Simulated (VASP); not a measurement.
# WSeS in VASP: a series of runs

Runs on WSeS. Level: PBE+D3(BJ). Tasks: single point.

All numbers are computed with VASP 6.6.1; they aren't measurements. Logs are shortened: lines on timing, memory, paths and dates and some standing lists are left out, and cuts for length are marked.

### 1 The cell of the first run

The cell holds a slab with vacuum, 3 atoms: a = 3.050 Å, b = 3.050 Å, c = 32.519 Å, α = 90.00°, β = 90.00°, γ = 120.00°.

### 2 Single point, PBE+D3(BJ)

INCAR

```
ALGO     = Normal         # electronic algorithm
DIPOL    = 0.5 0.5 0.501
EDIFF    = 1E-6           # SCF threshold, eV
ENCUT    = 400            # plane-wave cutoff, eV
GGA      = PE             # functional
GGA_COMPAT= False        
IDIPOL   = 3            
ISIF     = 2              # what is computed and relaxed
ISMEAR   = 0              # smearing method
IVDW     = 12             # dispersion correction
LASPH    = True           # aspherical terms in the spheres
LCHARG   = False          # write CHGCAR
LDIPOL   = True         
LREAL    = False          # projectors in reciprocal space
LWAVE    = False          # write WAVECAR
NBANDS   = 20             # bands
NELM     = 120            # most SCF steps
NELMDL   = -8           
PREC     = Accurate       # precision mode
SIGMA    = 0.02           # smearing width, eV
```

KPOINTS

```
k-points
0
Gamma
  12 12 1
```

POSCAR

```
WSeS
1.0
    3.0500000000      0.0000000000      0.0000000000
   -1.5250000000      2.6413774815      0.0000000000
    0.0000000000      0.0000000000     32.5189185860
Se W S
1 1 1
Direct
    0.6666666667      0.3333333333      0.4481445882
    0.3333333333      0.6666666667      0.5027990146
    0.6666666667      0.3333333333      0.5518688246
```

Potentials or basis: VASP PAW PBE potentials, release 64 (Se, W_sv, S).

Launch:

```console
$ cat potpaw_PBE.64/Se/POTCAR potpaw_PBE.64/W_sv/POTCAR potpaw_PBE.64/S/POTCAR > POTCAR
$ mpirun -np 1 vasp_std > vasp.out
```

OUTCAR:

```text
EDIFF = 1E-6
   ENCUT = 400
   GGA = PE
   ISIF = 2
   ISMEAR = 0
   IVDW = 12
   LASPH = True
   LREAL = False
   NELM = 120
   NELMDL = -8
   PREC = Accurate
 IVDW          = 12

 ion  position               nearest neighbor table
   1  0.667  0.333  0.448-   2 2.50   2 2.50   2 2.50
   2  0.333  0.667  0.503-   3 2.38   3 2.38   3 2.38   1 2.50   1 2.50   1 2.50
   3  0.667  0.333  0.552-   2 2.38   2 2.38   2 2.38

  LATTYP: Found a hexagonal cell.
 ALAT       =     3.0500000000
 C/A-ratio  =    10.6619405200

  Lattice vectors:

 A1 = (   3.0500000000,   0.0000000000,   0.0000000000)
 A2 = (  -1.5250000000,   2.6413774815,   0.0000000000)
 A3 = (   0.0000000000,   0.0000000000,  32.5189185860)

Analysis of symmetry for initial positions (statically):
=====================================================================
 Subroutine PRICEL returns:
 Original cell was already a primitive cell.

 Routine SETGRP: Setting up the symmetry group for a
 hexagonal supercell.

 Subroutine GETGRP returns: Found  6 space group operations
 (whereof  6 operations were pure point group operations)
 out of a pool of 24 trial point group operations.

The static configuration has the point symmetry C_3v.

Analysis of symmetry for dynamics (positions and initial velocities):
=====================================================================
 Subroutine PRICEL returns:
 Original cell was already a primitive cell.

 Routine SETGRP: Setting up the symmetry group for a
 hexagonal supercell.

 Subroutine GETGRP returns: Found  6 space group operations
 (whereof  6 operations were pure point group operations)
 out of a pool of 24 trial point group operations.

The dynamic configuration has the point symmetry C_3v.

 Subroutine INISYM returns: Found  6 space group operations
 (whereof  6 operations are pure point group operations),
 and found     1 'primitive' translations

----------------------------------------------------------------------------------------

                                     Primitive cell

  volume of cell :     261.9790

  direct lattice vectors                    reciprocal lattice vectors
     3.050000000  0.000000000  0.000000000     0.327868852  0.189295170  0.000000000
    -1.525000000  2.641377482  0.000000000     0.000000000  0.378590340  0.000000000
     0.000000000  0.000000000 32.518918586     0.000000000  0.000000000  0.030751330

  length of vectors
     3.050000000  3.050000000 32.518918586     0.378590340  0.378590340  0.030751330

  position of ions in fractional coordinates (direct lattice)
     0.666666667  0.333333333  0.448144588
     0.333333333  0.666666667  0.502799015
     0.666666667  0.333333333  0.551868825

  ion indices of the primitive-cell ions
   primitive index   ion index
                 1           1
                 2           2
                 3           3

----------------------------------------------------------------------------------------

 KPOINTS: k-points

Automatic generation of k-mesh.
 Grid dimensions read from file:
 generate k-points for:   12   12    1

 Generating k-lattice:

  Cartesian coordinates                     Fractional coordinates (reciprocal lattice)
     0.027322404  0.015774598  0.000000000     0.083333333 -0.000000000  0.000000000
     0.000000000  0.031549195  0.000000000     0.000000000  0.083333333  0.000000000
     0.000000000  0.000000000  0.030751330     0.000000000  0.000000000  1.000000000

  Length of vectors
     0.031549195  0.031549195  0.030751330

  Shift w.r.t. Gamma in fractional coordinates (k-lattice)
     0.000000000  0.000000000  0.000000000

 Subroutine IBZKPT returns following result:
 ===========================================

 Found     19 irreducible k-points:

 Following reciprocal coordinates:
            Coordinates               Weight
  0.000000  0.000000  0.000000      1.000000
  0.083333 -0.000000  0.000000      6.000000
  0.166667 -0.000000  0.000000      6.000000
  0.250000 -0.000000  0.000000      6.000000
  0.333333 -0.000000  0.000000      6.000000
  0.416667 -0.000000  0.000000      6.000000
[... 11 lines left out ...]
  0.333333  0.250000  0.000000     12.000000
  0.333333  0.333333  0.000000      2.000000
   k-points           NKPTS =     19   k-points in BZ     NKDIM =     19   number of bands    NBANDS=     20
   number of dos      NEDOS =    301   number of ions     NIONS =      3
   total plane-waves  NPLWV =  86400
   dimension x,y,z NGX =    20 NGY =   20 NGZ =  216
   dimension x,y,z NGXF=    40 NGYF=   40 NGZF=  432
   ions per type =               1   1   1
   NGX,Y,Z   is equivalent  to a cutoff of  10.90, 10.90, 11.04 a.u.
   NGXF,Y,Z  is equivalent  to a cutoff of  21.80, 21.80, 22.09 a.u.
 SYSTEM =  unknown system
   PREC   = accura    normal or accurate (medium, high low for compatibility)
   ISTART =      0    job   : 0-new  1-cont  2-samecut
   ICHARG =      2    charge: 1-file 2-atom 10-const
   ISPIN  =      1    spin polarized calculation?
   LNONCOLLINEAR =      F non collinear calculations
   LSORBIT =      F    spin-orbit coupling
   LASPH  =      T    aspherical Exc in radial PAW
   ENCUT  =  400.0 eV  29.40 Ry    5.42 a.u.   4.97  4.97 53.03*2*pi/ulx,y,z
   NELM   =    120;   NELMIN=  2; NELMDL= -8     # of ELM steps
   EDIFF  = 0.1E-05   stopping-criterion for ELM
   LREAL  =      F    real-space projection
[... 7 lines left out ...]
   TEBEG  =    0.0;   TEEND  =   0.0 temperature during run
   PSTRESS=    0.0 pullay stress
   NELECT =      26.0000    total number of electrons
   NUPDOWN=      -1.0000    fix difference up-down
   EMIN   =  10.00;   EMAX   =-10.00  energy-range for DOS
   EFERMI =   0.00;   METHOD = LEGACY
   ISMEAR =     0;   SIGMA  =   0.02  broadening in eV -4-tet -1-fermi 0-gaus
   EFERMI_NEDOS =   21; number of points for ismear=-14 and -15
   IALGO  =     38    algorithm
   IMIX   =      4    mixing-type and parameters
     AMIX     =   0.40;   BMIX     =  1.00
     AMIX_MAG =   1.60;   BMIX_MAG =  1.00
  volume/ion in A,a.u.               =      87.33       589.31
  Fermi-wavevector in a.u.,A,eV,Ry     =   0.757956  1.432329  7.816504  0.574497
  Thomas-Fermi vector in A             =   1.856418
   LORBIT       =      0    0 simple, 1 ext, 2 COOP (PROOUT), +10 PAW based schemes
   GGA     = PE    functional components
   LHFCALC =     F    Hartree Fock is set to
   AEXX    =    0.0000 exact exchange contribution
   IVDW    =    12    specifies the selected vdW correction
   LEPSILON=     F    determine dielectric tensor
   LRPA    =     F    only Hartree local field effects (RPA)
 non-spin polarized calculation
 Gauss-broadening in eV      SIGMA  =   0.02
  energy-cutoff  :      400.00
  volume of cell :      261.98
 maximum number of plane-waves:      4845
 NGX is ok and might be reduce to    20
   NGX =  9   NGY =  9   NGZ =107

 number of electron      26.0000001 magnetization

 dipolmoment           0.000000      0.000000      0.033686 electrons x Angstroem

 Free energy of the ion-electron system (eV)
  ---------------------------------------------------
  ext. energy  EPLUGINS =         0.00000000
  ---------------------------------------------------
  free energy    TOTEN  =       -22.20161279 eV

  energy without entropy =      -22.20161279  energy(sigma->0) =      -22.20161279

 E-fermi :  -2.6086     XC(G=0):  -2.5957

 val. band max:       -2.7172992527   @ k =   0.3333   0.3333   0.0000
 cond. band min:      -1.1840696817   @ k =   0.1667   0.1667   0.0000
 fundamental gap:      1.5332295710
 Fermi energy:        -2.6085758088

 k-point     1 :       0.0000    0.0000    0.0000
  band No.  band energies     occupation
      1     -76.4365      2.00000
      2     -40.8313      2.00000
      3     -40.4572      2.00000
      4     -40.4572      2.00000
      5     -18.1370      2.00000
      6     -16.6254      2.00000
[... 12 lines left out ...]
     19       2.3081      0.00000
     20       2.4545      0.00000

 k-point     2 :       0.0833   -0.0000    0.0000
  band No.  band energies     occupation
      1     -76.4345      2.00000
      2     -40.8248      2.00000
      3     -40.4924      2.00000
      4     -40.4652      2.00000
      5     -18.0015      2.00000
      6     -16.5545      2.00000
[... 12 lines left out ...]
     19       2.4656      0.00000
     20       2.6296      0.00000

 k-point     3 :       0.1667   -0.0000    0.0000
  band No.  band energies     occupation
      1     -76.4289      2.00000
      2     -40.8069      2.00000
      3     -40.5876      2.00000
      4     -40.4872      2.00000
      5     -17.6110      2.00000
      6     -16.3509      2.00000
[... 12 lines left out ...]
     19       2.9159      0.00000
     20       3.0787      0.00000

 k-point     4 :       0.2500   -0.0000    0.0000
  band No.  band energies     occupation
      1     -76.4213      2.00000
      2     -40.7824      2.00000
      3     -40.7154      2.00000
      4     -40.5171      2.00000
      5     -17.0140      2.00000
      6     -16.0451      2.00000
[... 12 lines left out ...]
     19       3.6422      0.00000
     20       3.7394      0.00000

 k-point     5 :       0.3333   -0.0000    0.0000
  band No.  band energies     occupation
      1     -76.4136      2.00000
      2     -40.8408      2.00000
      3     -40.7577      2.00000
      4     -40.5468      2.00000
      5     -16.3037      2.00000
      6     -15.6953      2.00000
[... 12 lines left out ...]
     19       4.2337      0.00000
     20       4.5922      0.00000
[... 238 lines left out ...]
      6     -15.0878      2.00000
[... 12 lines left out ...]
     19       5.7535      0.00000
     20       6.2692      0.00000

 k-point    17 :       0.2500    0.2500    0.0000
  band No.  band energies     occupation
      1     -76.4060      2.00000
      2     -40.8702      2.00000
      3     -40.7331      2.00000
      4     -40.6743      2.00000
      5     -15.4624      2.00000
      6     -15.2475      2.00000
[... 12 lines left out ...]
     19       5.2981      0.00000
     20       5.5943      0.00000

 k-point    18 :       0.3333    0.2500    0.0000
  band No.  band energies     occupation
      1     -76.4032      2.00000
      2     -40.8755      2.00000
      3     -40.7260      2.00000
      4     -40.7240      2.00000
      5     -15.1501      2.00000
      6     -14.9886      2.00000
[... 12 lines left out ...]
     19       5.2201      0.00000
     20       6.2382      0.00000

 k-point    19 :       0.3333    0.3333    0.0000
  band No.  band energies     occupation
      1     -76.4021      2.00000
      2     -40.8315      2.00000
      3     -40.7914      2.00000
      4     -40.7207      2.00000
      5     -15.0583      2.00000
      6     -14.8634      2.00000
[... 12 lines left out ...]
     19       4.7696      0.00000
     20       6.4697      0.00000

------------------------ aborting loop because EDIFF is reached ----------------------------------------

 vacuum level on the upper side and lower side of the slab       (xc-potential included)         0.354        -0.383

 Edisp (eV)   -1.07521

 E8    (eV) :    -0.4978

  FORCE on cell =-STRESS in cart. coord.  units (eV):
  Direction    XX          YY          ZZ          XY          YZ          ZX
  --------------------------------------------------------------------------------------
  -------------------------------------------------------------------------------------
  Total       5.90839     5.90839     0.80094    -0.00000     0.00000     0.00000
  in kB      36.13380    36.13380     4.89827    -0.00000     0.00000     0.00000
  external pressure =       25.72 kB  Pullay stress =        0.00 kB

 VOLUME and BASIS-vectors are now :
 -----------------------------------------------------------------------------
  energy-cutoff  :      400.00
  volume of cell :      261.98
      direct lattice vectors                 reciprocal lattice vectors
     3.050000000  0.000000000  0.000000000     0.327868852  0.189295170  0.000000000
    -1.525000000  2.641377482  0.000000000     0.000000000  0.378590340  0.000000000
     0.000000000  0.000000000 32.518918586     0.000000000  0.000000000  0.030751330

 POSITION                                       TOTAL-FORCE (eV/Angst)
 -----------------------------------------------------------------------------------
      1.52500      0.88046     14.57318        -0.000000     -0.000000     -0.240791
     -0.00000      1.76092     16.35048         0.000000      0.000000     -0.010624
      1.52500      0.88046     17.94618         0.000000      0.000000      0.251415
 -----------------------------------------------------------------------------------
    total drift:                               -0.000000     -0.000000     -0.000038

  FREE ENERGIE OF THE ION-ELECTRON SYSTEM (eV)
  ---------------------------------------------------
  free  energy   TOTEN  =       -23.2768202008 eV

  energy  without entropy=      -23.2768202008  energy(sigma->0) =      -23.27682020

 vacuum level on the upper side and lower side of the slab         2.876         2.120
```

It took 82 s on 1 thread of Intel Xeon (Emerald Rapids), shared host; peak memory 0.31 GiB.

What came out:

| Item | Value |
| --- | --- |
| Free energy | -23.2768 eV |
| Largest force | 0.251 eV/Å |
| Band gap on the k mesh | 1.53 eV (least direct gap 2.13 eV) |
| Dispersion energy per atom | -0.358 eV |

Forces on the atoms (eV/Å):
```
Se   0.000  0.000 -0.241
W    0.000  0.000 -0.011
S    0.000  0.000  0.251
```

Levels at points of the mesh, in eV from the valence-band top:
```
           k point  band 9  band 10  band 11  band 12  band 13  band 14  band 15  band 16  band 17  band 18
(0.00, 0.00, 0.00)   -2.25    -2.25    -0.82    -0.63    -0.63     3.43     3.43     3.80     3.80     4.31
(0.50, 0.00, 0.00)   -4.56    -2.97    -2.64    -1.07    -0.41     3.10     3.65     4.11     4.92     5.79
```

Caveat: spin-orbit coupling is left out, which moves the levels of the heavy elements.

(Continued in part 2 of 2.)
